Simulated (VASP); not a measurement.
# NaLiZnS2 (P3m1) in VASP: further runs

Runs on NaLiZnS2. Level: PBEsol. Tasks: single point.

Program: VASP 6.6.1. These are calculated values, not measurements. Logs are shortened: lines on timing, memory, paths and dates and some standing lists are left out, and cuts for length are marked.

**1. The cell of the first run**

Symmetry: P3m1, No. 156, trigonal system. The conventional cell has a = 3.982 Å, b = 3.982 Å, c = 7.029 Å, α = 90.00°, β = 90.00°, γ = 120.00°. Na (site symmetry 3m) has 6 S at 2.87 to 3.08 Å and 3 Li at 3.27 Å and 3 Zn at 3.71 Å within 3.8 Å. Within 3.1 Å of Li (site symmetry 3m) lie 4 S at 2.38 to 2.65 Å and 3 Zn at 2.92 Å. Within 3.2 Å of Zn (site symmetry 3m) lie 4 S at 2.39 to 2.45 Å and 3 Li at 2.92 Å. Within 3.2 Å of S (site symmetry 3m) lie 3 Zn at 2.45 Å and 1 Li at 2.65 Å and 3 Na at 3.08 Å. S (site symmetry 3m) has 3 Li at 2.38 Å and 1 Zn at 2.39 Å and 3 Na at 2.87 Å within 3.1 Å.

**2. Single point, PBEsol (strain +0.000 along x and y, +0.030 along z)**

Contents of INCAR:

```
PREC = Accurate
ENCUT = 520
EDIFF = 1E-6
ISMEAR = 0
SIGMA = 0.05
LREAL = F
LASPH = T
NELM = 80
ALGO = Normal
ISIF = 2
LWAVE = F
LCHARG = F
GGA = PS
NBANDS = 25
```

Contents of KPOINTS:

```
regular mesh
0
Gamma
  9 9 4
```

Contents of POSCAR:

```
NaLiZnS2
1.0
    3.9820562985      0.0000000000      0.0000000000
   -1.9910281493      3.4485619138      0.0000000000
    0.0000000000      0.0000000000      7.0285655000
Na Li Zn S
1 1 1 2
Direct
    0.0000000000      0.0000000000      0.0261640000
    0.3333333333      0.6666666667      0.3566470000
    0.6666666667      0.3333333333      0.6116340000
    0.3333333333      0.6666666667      0.7338120000
    0.6666666667      0.3333333333      0.2717430000
```

Potentials or basis: VASP PAW PBE potentials, release 64 (Na_pv, Li_sv, Zn, S).

On the command line:

```sh
cat potpaw_PBE.64/Na_pv/POTCAR potpaw_PBE.64/Li_sv/POTCAR potpaw_PBE.64/Zn/POTCAR potpaw_PBE.64/S/POTCAR > POTCAR
mpirun -np 1 vasp_std > vasp.out
```

OUTCAR:

```text
PREC = Accurate
   ENCUT = 520
   EDIFF = 1E-6
   ISMEAR = 0
   LREAL = F
   LASPH = T
   NELM = 80
   ISIF = 2
   GGA = PS

 ion  position               nearest neighbor table
   1  0.000  0.000  0.026-
   2  0.333  0.667  0.357-   5 2.38   5 2.38   5 2.38   4 2.65
   3  0.667  0.333  0.612-   5 2.39   4 2.45   4 2.45   4 2.45
   4  0.333  0.667  0.734-   3 2.45   3 2.45   3 2.45   2 2.65
   5  0.667  0.333  0.272-   2 2.38   2 2.38   2 2.38   3 2.39

  LATTYP: Found a hexagonal cell.
 ALAT       =     3.9820562985
 C/A-ratio  =     1.7650592993

  Lattice vectors:

 A1 = (   3.9820562985,   0.0000000000,   0.0000000000)
 A2 = (  -1.9910281493,   3.4485619138,   0.0000000000)
 A3 = (   0.0000000000,   0.0000000000,   7.0285655000)

Analysis of symmetry for initial positions (statically):
=====================================================================
 Subroutine PRICEL returns:
 Original cell was already a primitive cell.

 Routine SETGRP: Setting up the symmetry group for a
 hexagonal supercell.

 Subroutine GETGRP returns: Found  6 space group operations
 (whereof  6 operations were pure point group operations)
 out of a pool of 24 trial point group operations.

The static configuration has the point symmetry C_3v.

Analysis of symmetry for dynamics (positions and initial velocities):
=====================================================================
 Subroutine PRICEL returns:
 Original cell was already a primitive cell.

 Routine SETGRP: Setting up the symmetry group for a
 hexagonal supercell.

 Subroutine GETGRP returns: Found  6 space group operations
 (whereof  6 operations were pure point group operations)
 out of a pool of 24 trial point group operations.

The dynamic configuration has the point symmetry C_3v.

 Subroutine INISYM returns: Found  6 space group operations
 (whereof  6 operations are pure point group operations),
 and found     1 'primitive' translations

----------------------------------------------------------------------------------------

                                     Primitive cell

  volume of cell :      96.5188

  direct lattice vectors                    reciprocal lattice vectors
     3.982056298  0.000000000  0.000000000     0.251126535  0.144987973  0.000000000
    -1.991028149  3.448561914  0.000000000     0.000000000  0.289975945  0.000000000
     0.000000000  0.000000000  7.028565500     0.000000000  0.000000000  0.142276543

  length of vectors
     3.982056298  3.982056299  7.028565500     0.289975945  0.289975945  0.142276543

  position of ions in fractional coordinates (direct lattice)
     0.000000000  0.000000000  0.026164000
     0.333333333  0.666666667  0.356647000
     0.666666667  0.333333333  0.611634000
     0.333333333  0.666666667  0.733812000
     0.666666667  0.333333333  0.271743000

  ion indices of the primitive-cell ions
   primitive index   ion index
                 1           1
                 2           2
                 3           3
                 4           4
                 5           5

----------------------------------------------------------------------------------------

 KPOINTS: regular mesh

Automatic generation of k-mesh.
 Grid dimensions read from file:
 generate k-points for:    9    9    4

 Generating k-lattice:

  Cartesian coordinates                     Fractional coordinates (reciprocal lattice)
     0.027902948  0.016109775  0.000000000     0.111111111  0.000000000  0.000000000
     0.000000000  0.032219549  0.000000000     0.000000000  0.111111111  0.000000000
     0.000000000  0.000000000  0.035569136     0.000000000  0.000000000  0.250000000

  Length of vectors
     0.032219549  0.032219549  0.035569136

  Shift w.r.t. Gamma in fractional coordinates (k-lattice)
     0.000000000  0.000000000  0.000000000

 Subroutine IBZKPT returns following result:
 ===========================================

 Found     43 irreducible k-points:

 Following reciprocal coordinates:
            Coordinates               Weight
  0.000000  0.000000  0.000000      1.000000
  0.111111  0.000000  0.000000      6.000000
  0.222222  0.000000  0.000000      6.000000
  0.333333  0.000000  0.000000      6.000000
  0.444444  0.000000  0.000000      6.000000
  0.111111  0.111111  0.000000      6.000000
[... 16 lines left out ...]
  0.222222  0.111111  0.250000     12.000000
 -0.111111  0.333333  0.250000     12.000000
 [... further k-points ...]
   k-points           NKPTS =     43   k-points in BZ     NKDIM =     43   number of bands    NBANDS=     25
   number of dos      NEDOS =    301   number of ions     NIONS =      5
   total plane-waves  NPLWV =  48600
   dimension x,y,z NGX =    30 NGY =   30 NGZ =   54
   dimension x,y,z NGXF=    60 NGYF=   60 NGZF=  108
   ions per type =               1   1   1   2
   NGX,Y,Z   is equivalent  to a cutoff of  12.52, 12.52, 12.77 a.u.
   NGXF,Y,Z  is equivalent  to a cutoff of  25.05, 25.05, 25.55 a.u.
 SYSTEM =  unknown system
   PREC   = accura    normal or accurate (medium, high low for compatibility)
   ISTART =      0    job   : 0-new  1-cont  2-samecut
   ICHARG =      2    charge: 1-file 2-atom 10-const
   ISPIN  =      1    spin polarized calculation?
   LNONCOLLINEAR =      F non collinear calculations
   LSORBIT =      F    spin-orbit coupling
   LASPH  =      T    aspherical Exc in radial PAW
   ENCUT  =  520.0 eV  38.22 Ry    6.18 a.u.   7.40  7.40 13.07*2*pi/ulx,y,z
   NELM   =     80;   NELMIN=  2; NELMDL= -5     # of ELM steps
   EDIFF  = 0.1E-05   stopping-criterion for ELM
   LREAL  =      F    real-space projection
   EDIFFG = 0.1E-04   stopping-criterion for IOM
   NSW    =      0    number of steps for IOM
   IBRION =     -1    ionic relax: 0-MD 1-quasi-New 2-CG
   NFREE  =      0    steps in history (QN), initial steepest desc. (CG)
   ISIF   =      2    stress and relaxation
   ISYM   =      2    0-nonsym 1-usesym 2-fastsym
   POTIM  = 0.5000    time-step for ionic-motion
   TEBEG  =    0.0;   TEEND  =   0.0 temperature during run
   PSTRESS=    0.0 pullay stress
   NELECT =      34.0000    total number of electrons
   NUPDOWN=      -1.0000    fix difference up-down
   EMIN   =  10.00;   EMAX   =-10.00  energy-range for DOS
   EFERMI =   0.00;   METHOD = LEGACY
   ISMEAR =     0;   SIGMA  =   0.05  broadening in eV -4-tet -1-fermi 0-gaus
   EFERMI_NEDOS =   21; number of points for ismear=-14 and -15
   IALGO  =     38    algorithm
   IMIX   =      4    mixing-type and parameters
     AMIX     =   0.40;   BMIX     =  1.00
     AMIX_MAG =   1.60;   BMIX_MAG =  1.00
  volume/ion in A,a.u.               =      19.30       130.27
  Fermi-wavevector in a.u.,A,eV,Ry     =   1.156193  2.184888 18.188035  1.336783
  Thomas-Fermi vector in A             =   2.292816
   LORBIT       =      0    0 simple, 1 ext, 2 COOP (PROOUT), +10 PAW based schemes
   GGA     = PS    functional components
   LHFCALC =     F    Hartree Fock is set to
   AEXX    =    0.0000 exact exchange contribution
   IVDW    =     0    specifies the selected vdW correction
   LEPSILON=     F    determine dielectric tensor
   LRPA    =     F    only Hartree local field effects (RPA)
 non-spin polarized calculation
 Gauss-broadening in eV      SIGMA  =   0.05
  energy-cutoff  :      520.00
  volume of cell :       96.52
 maximum number of plane-waves:      2622
 NGX is ok and might be reduce to    30
   NGX = 15   NGY = 15   NGZ = 27

 number of electron      34.0000013 magnetization

 Free energy of the ion-electron system (eV)
  ---------------------------------------------------
  ext. energy  EPLUGINS =         0.00000000
  ---------------------------------------------------
  free energy    TOTEN  =       -19.02985053 eV

  energy without entropy =      -19.02985053  energy(sigma->0) =      -19.02985053

 E-fermi :   1.7460     XC(G=0):  -8.9895

 val. band max:        1.4540452789   @ k =   0.0000   0.0000   0.0000
 cond. band min:       3.0076435694   @ k =   0.0000   0.0000   0.0000
 fundamental gap:      1.5535982905
 Fermi energy:         1.7460125115

 k-point     1 :       0.0000    0.0000    0.0000
  band No.  band energies     occupation
      1     -41.9506      2.00000
      2     -21.0828      2.00000
      3     -21.0828      2.00000
      4     -21.0790      2.00000
      5     -10.8187      2.00000
      6      -9.5195      2.00000
[... 17 lines left out ...]
     24       8.9604      0.00000
     25       9.2373      0.00000

 k-point     2 :       0.1111    0.0000    0.0000
  band No.  band energies     occupation
      1     -41.9505      2.00000
      2     -21.0849      2.00000
      3     -21.0833      2.00000
      4     -21.0785      2.00000
      5     -10.7569      2.00000
      6      -9.4923      2.00000
[... 17 lines left out ...]
     24       9.2316      0.00000
     25       9.4084      0.00000

 k-point     3 :       0.2222    0.0000    0.0000
  band No.  band energies     occupation
      1     -41.9502      2.00000
      2     -21.0900      2.00000
      3     -21.0844      2.00000
      4     -21.0773      2.00000
      5     -10.5914      2.00000
      6      -9.4231      2.00000
[... 17 lines left out ...]
     24       9.0862      0.00000
     25       9.9554      0.00000

 k-point     4 :       0.3333    0.0000    0.0000
  band No.  band energies     occupation
      1     -41.9499      2.00000
      2     -21.0958      2.00000
      3     -21.0858      2.00000
      4     -21.0760      2.00000
      5     -10.3844      2.00000
      6      -9.3449      2.00000
[... 17 lines left out ...]
     24       9.0960      0.00000
     25      10.8981      0.00000

 k-point     5 :       0.4444    0.0000    0.0000
  band No.  band energies     occupation
      1     -41.9497      2.00000
      2     -21.0995      2.00000
      3     -21.0866      2.00000
      4     -21.0752      2.00000
      5     -10.2351      2.00000
      6      -9.2956      2.00000
[... 17 lines left out ...]
     24       9.3663      0.00000
     25      11.3894      0.00000

 k-point     6 :       0.1111    0.1111    0.0000
  band No.  band energies     occupation
      1     -41.9503      2.00000
      2     -21.0882      2.00000
      3     -21.0843      2.00000
      4     -21.0777      2.00000
      5     -10.6430      2.00000
      6      -9.4440      2.00000
[... 17 lines left out ...]
     24       9.2781      0.00000
     25       9.7744      0.00000
[... 393 lines left out ...]
 k-point    21 :       0.0000    0.4444    0.2500
  band No.  band energies     occupation
      1     -41.9497      2.00000
      2     -21.0995      2.00000
      3     -21.0866      2.00000
      4     -21.0752      2.00000
      5     -10.2325      2.00000
      6      -9.2971      2.00000
[... 17 lines left out ...]
     24       9.7685      0.00000
     25      11.8547      0.00000

 k-point    22 :       0.1111    0.1111    0.2500
  band No.  band energies     occupation
      1     -41.9503      2.00000
      2     -21.0882      2.00000
      3     -21.0843      2.00000
      4     -21.0777      2.00000
      5     -10.6300      2.00000
      6      -9.4657      2.00000
[... 17 lines left out ...]
     24       9.4046      0.00000
     25       9.7129      0.00000

 k-point    23 :       0.2222    0.1111    0.2500
  band No.  band energies     occupation
      1     -41.9500      2.00000
      2     -21.0933      2.00000
      3     -21.0859      2.00000
      4     -21.0765      2.00000
      5     -10.4470      2.00000
      6      -9.3818      2.00000
[... 17 lines left out ...]
     24       9.5035      0.00000
     25      10.2963      0.00000

 k-point    24 :      -0.1111    0.3333    0.2500
  band No.  band energies     occupation
      1     -41.9500      2.00000
      2     -21.0933      2.00000
      3     -21.0859      2.00000
      4     -21.0765      2.00000
      5     -10.4461      2.00000
      6      -9.3833      2.00000
[... 17 lines left out ...]
     24       9.3483      0.00000
     25      10.0624      0.00000

 [... further k-points ...]
[... 5 lines left out ...]
  --------------------------------------------------------------------------------------
  -------------------------------------------------------------------------------------
  Total       -1.5932065     -1.5932065     -2.7368464      0.0000000      0.0000000     -0.0000000
  in kB      -26.4466412    -26.4466412    -45.4306439      0.0000000      0.0000000     -0.0000000
  external PRESSURE =     -32.7746421 kB  Pullay stress =       0.0000000 kB

 VOLUME and BASIS-vectors are now :
 -----------------------------------------------------------------------------
  energy-cutoff  :      520.00
  volume of cell :       96.52
      direct lattice vectors                 reciprocal lattice vectors
     3.982056298  0.000000000  0.000000000     0.251126535  0.144987973  0.000000000
    -1.991028149  3.448561914  0.000000000     0.000000000  0.289975945  0.000000000
     0.000000000  0.000000000  7.028565500     0.000000000  0.000000000  0.142276543

 POSITION                                       TOTAL-FORCE (eV/Angst)
 -----------------------------------------------------------------------------------
      0.00000      0.00000      0.18390         0.000000     -0.000000      0.061814
     -0.00000      2.29904      2.50672         0.000000      0.000000      0.022268
      1.99103      1.14952      4.29891         0.000000      0.000000     -0.223105
     -0.00000      2.29904      5.15765        -0.000000      0.000000     -0.305030
      1.99103      1.14952      1.90996        -0.000000      0.000000      0.444053
 -----------------------------------------------------------------------------------
    total drift:                                0.000001     -0.000000      0.000843

  FREE ENERGIE OF THE ION-ELECTRON SYSTEM (eV)
  ---------------------------------------------------
  free  energy   TOTEN  =       -19.0298505261 eV

  energy  without entropy=      -19.0298505261  energy(sigma->0) =      -19.02985053
```

Run time: 56 s. Hardware: 1 thread of AMD EPYC 9R45 (Zen 5), shared host; peak memory 0.24 GiB.

What came out:

```yaml
Free_energy: -19.0299 eV
Largest_force: 0.444 eV/Å
Band_gap_on_the_k_mesh: 1.55 eV, direct
```

Forces on the atoms (eV/Å):
```
Na   0.000  0.000  0.062
Li   0.000  0.000  0.022
Zn   0.000  0.000 -0.223
S    0.000  0.000 -0.305
S    0.000  0.000  0.444
```

Levels at points of the mesh, in eV from the valence-band top:
| k point | band 14 | band 15 | band 16 | band 17 | band 18 | band 19 | band 20 | band 21 |
| --- | --- | --- | --- | --- | --- | --- | --- | --- |
| (0.00, 0.00, 0.00) | -0.84 | -0.41 | 0.00 | 0.00 | 1.55 | 4.52 | 6.21 | 6.21 |
| (0.00, 0.00, 0.50) | -0.80 | -0.80 | -0.06 | -0.06 | 2.36 | 5.08 | 6.14 | 6.14 |

Caveat: the cell differs from its parent crystal (strain +0.000 along x and y, +0.030 along z); the cutoff is under 1.25 times the usual one of these potentials, so pressure, stress and relaxed cells hold a basis-set (Pulay) error; the PAW data sets were made with another functional, which shifts forces and pressure a little. A k mesh can miss the band edges.

**3. Single point, PBEsol (strain +0.030 along x and y, -0.030 along z)**

Contents of INCAR:

```
SYSTEM = NaLiZnS2
ALGO = Normal ; EDIFF = 1E-6
ENCUT = 520 ; GGA = PS
ISIF = 2 ; ISMEAR = 0
LASPH = .TRUE. ; LCHARG = .TRUE.
LELF = .TRUE. ; LREAL = .FALSE.
LVHAR = .TRUE. ; LWAVE = .FALSE.
NBANDS = 25 ; NELM = 60
PREC = Accurate ; SIGMA = 0.05
```

Contents of KPOINTS:

```
k-points
0
G
  9 9 4
  0 0 0
```

Edit POSCAR of step 2 so:

```diff
@@ -2,5 +2,5 @@
 1.0
-    3.9820562985      0.0000000000      0.0000000000
-   -1.9910281493      3.4485619138      0.0000000000
-    0.0000000000      0.0000000000      7.0285655000
+    4.1015179875      0.0000000000      0.0000000000
+   -2.0507589938      3.5520187712      0.0000000000
+    0.0000000000      0.0000000000      6.6191345000
 Na Li Zn S
```

Potentials or basis: VASP PAW PBE potentials, release 64 (Na_pv, Li_sv, Zn, S).

On the command line:

```sh
cat potpaw_PBE.64/Na_pv/POTCAR potpaw_PBE.64/Li_sv/POTCAR potpaw_PBE.64/Zn/POTCAR potpaw_PBE.64/S/POTCAR > POTCAR
mpirun -np 1 vasp_std > vasp.out
```

Run time: 60 s. Hardware: 1 thread of AMD EPYC 9R45 (Zen 5), shared host; peak memory 0.25 GiB.

It converged, with:

```
Free energy            : -18.9823 eV
Largest force          : 0.351 eV/Å
Band gap on the k mesh : 1.60 eV, direct
```

Forces in eV/Å, atoms in the order of the input:
```
Na   0.000  0.000 -0.026
Li   0.000  0.000 -0.018
Zn   0.000  0.000  0.351
S    0.000  0.000 -0.036
S    0.000  0.000 -0.271
```

Levels at points of the mesh, in eV from the valence-band top:
| k point | band 15 | band 16 | band 17 | band 18 | band 19 | band 20 |
| --- | --- | --- | --- | --- | --- | --- |
| (0.00, 0.00, 0.00) | -0.05 | 0.00 | 0.00 | 1.60 | 4.71 | 6.16 |
| (0.00, 0.00, 0.50) | -0.78 | -0.10 | -0.10 | 2.38 | 5.24 | 6.04 |

Caveat: the cell differs from its parent crystal (strain +0.030 along x and y, -0.030 along z); the cutoff is under 1.25 times the usual one of these potentials, so pressure, stress and relaxed cells hold a basis-set (Pulay) error; the PAW data sets were made with another functional, which shifts forces and pressure a little. A k mesh can miss the band edges.

**4. Single point, PBEsol (strain +0.030 along x and y, +0.000 along z)**

Contents of INCAR:

```
  PREC = Accurate
  ENCUT = 520
  EDIFF = 1E-6
  ISMEAR = 0
  SIGMA = 0.05
  LREAL = False
  LASPH = True
  NELM = 80
  ALGO = Normal
  ISIF = 2
  LWAVE = False
  LCHARG = False
  GGA = PS
  NBANDS = 25
```

Contents of KPOINTS:

```
Automatic mesh
0
Gamma
  9 9 4
```

Edit POSCAR of step 3 so:

```diff
@@ -4,3 +4,3 @@
    -2.0507589938      3.5520187712      0.0000000000
-    0.0000000000      0.0000000000      6.6191345000
+    0.0000000000      0.0000000000      6.8238500000
 Na Li Zn S
```

On the command line:

```sh
cat potpaw_PBE.64/Na_pv/POTCAR potpaw_PBE.64/Li_sv/POTCAR potpaw_PBE.64/Zn/POTCAR potpaw_PBE.64/S/POTCAR > POTCAR
mpirun -np 1 vasp_std > vasp.out
```

It took 61 s on 1 thread of AMD EPYC 9R45 (Zen 5), shared host; peak memory 0.25 GiB.

The run converged. Its results:

| Item | Value |
| --- | --- |
| Free energy | -18.9587 eV |
| Largest force | 0.233 eV/Å |
| Band gap on the k mesh | 1.49 eV, direct |

Forces in eV/Å, atoms in the order of the input:
```
Na   0.000  0.000  0.023
Li   0.000  0.000  0.013
Zn   0.000  0.000  0.008
S    0.000  0.000 -0.233
S    0.000  0.000  0.189
```

Levels at points of the mesh, in eV from the valence-band top:
| k point | band 15 | band 16 | band 17 | band 18 | band 19 | band 20 |
| --- | --- | --- | --- | --- | --- | --- |
| (0.00, 0.00, 0.00) | -0.16 | 0.00 | 0.00 | 1.49 | 4.59 | 6.15 |
| (0.00, 0.00, 0.50) | -0.76 | -0.08 | -0.08 | 2.28 | 5.07 | 6.06 |

Caveat: the cell differs from its parent crystal (strain +0.030 along x and y, +0.000 along z); the cutoff is under 1.25 times the usual one of these potentials, so pressure, stress and relaxed cells hold a basis-set (Pulay) error; the PAW data sets were made with another functional, which shifts forces and pressure a little.

**5. Summary**

```tsv
cell	gap on the mesh (eV)	largest force (eV/Å)
a = 3.982, b = 3.982, c = 7.029 Å, angles 90.0, 90.0, 120.0°, 5 atoms	1.55	0.44
a = 4.102, b = 4.102, c = 6.619 Å, angles 90.0, 90.0, 120.0°, 5 atoms	1.60	0.35
a = 4.102, b = 4.102, c = 6.824 Å, angles 90.0, 90.0, 120.0°, 5 atoms	1.49	0.23
```

Alike in all rows: task single point; level PBEsol; potentials or basis VASP PAW PBE potentials, release 64 (Na_pv, Li_sv, Zn, S); no spin polarisation; k mesh 9 × 9 × 4; cutoff (eV) 520; smearing gaussian 0.05 eV.

Caveats: the cutoff is under 1.25 times the usual one of these potentials, so pressure, stress and relaxed cells hold a basis-set (Pulay) error; the PAW data sets were made with another functional, which shifts forces and pressure a little.

Total energies depend on the potentials used, so only differences within one code and one set of settings carry meaning.
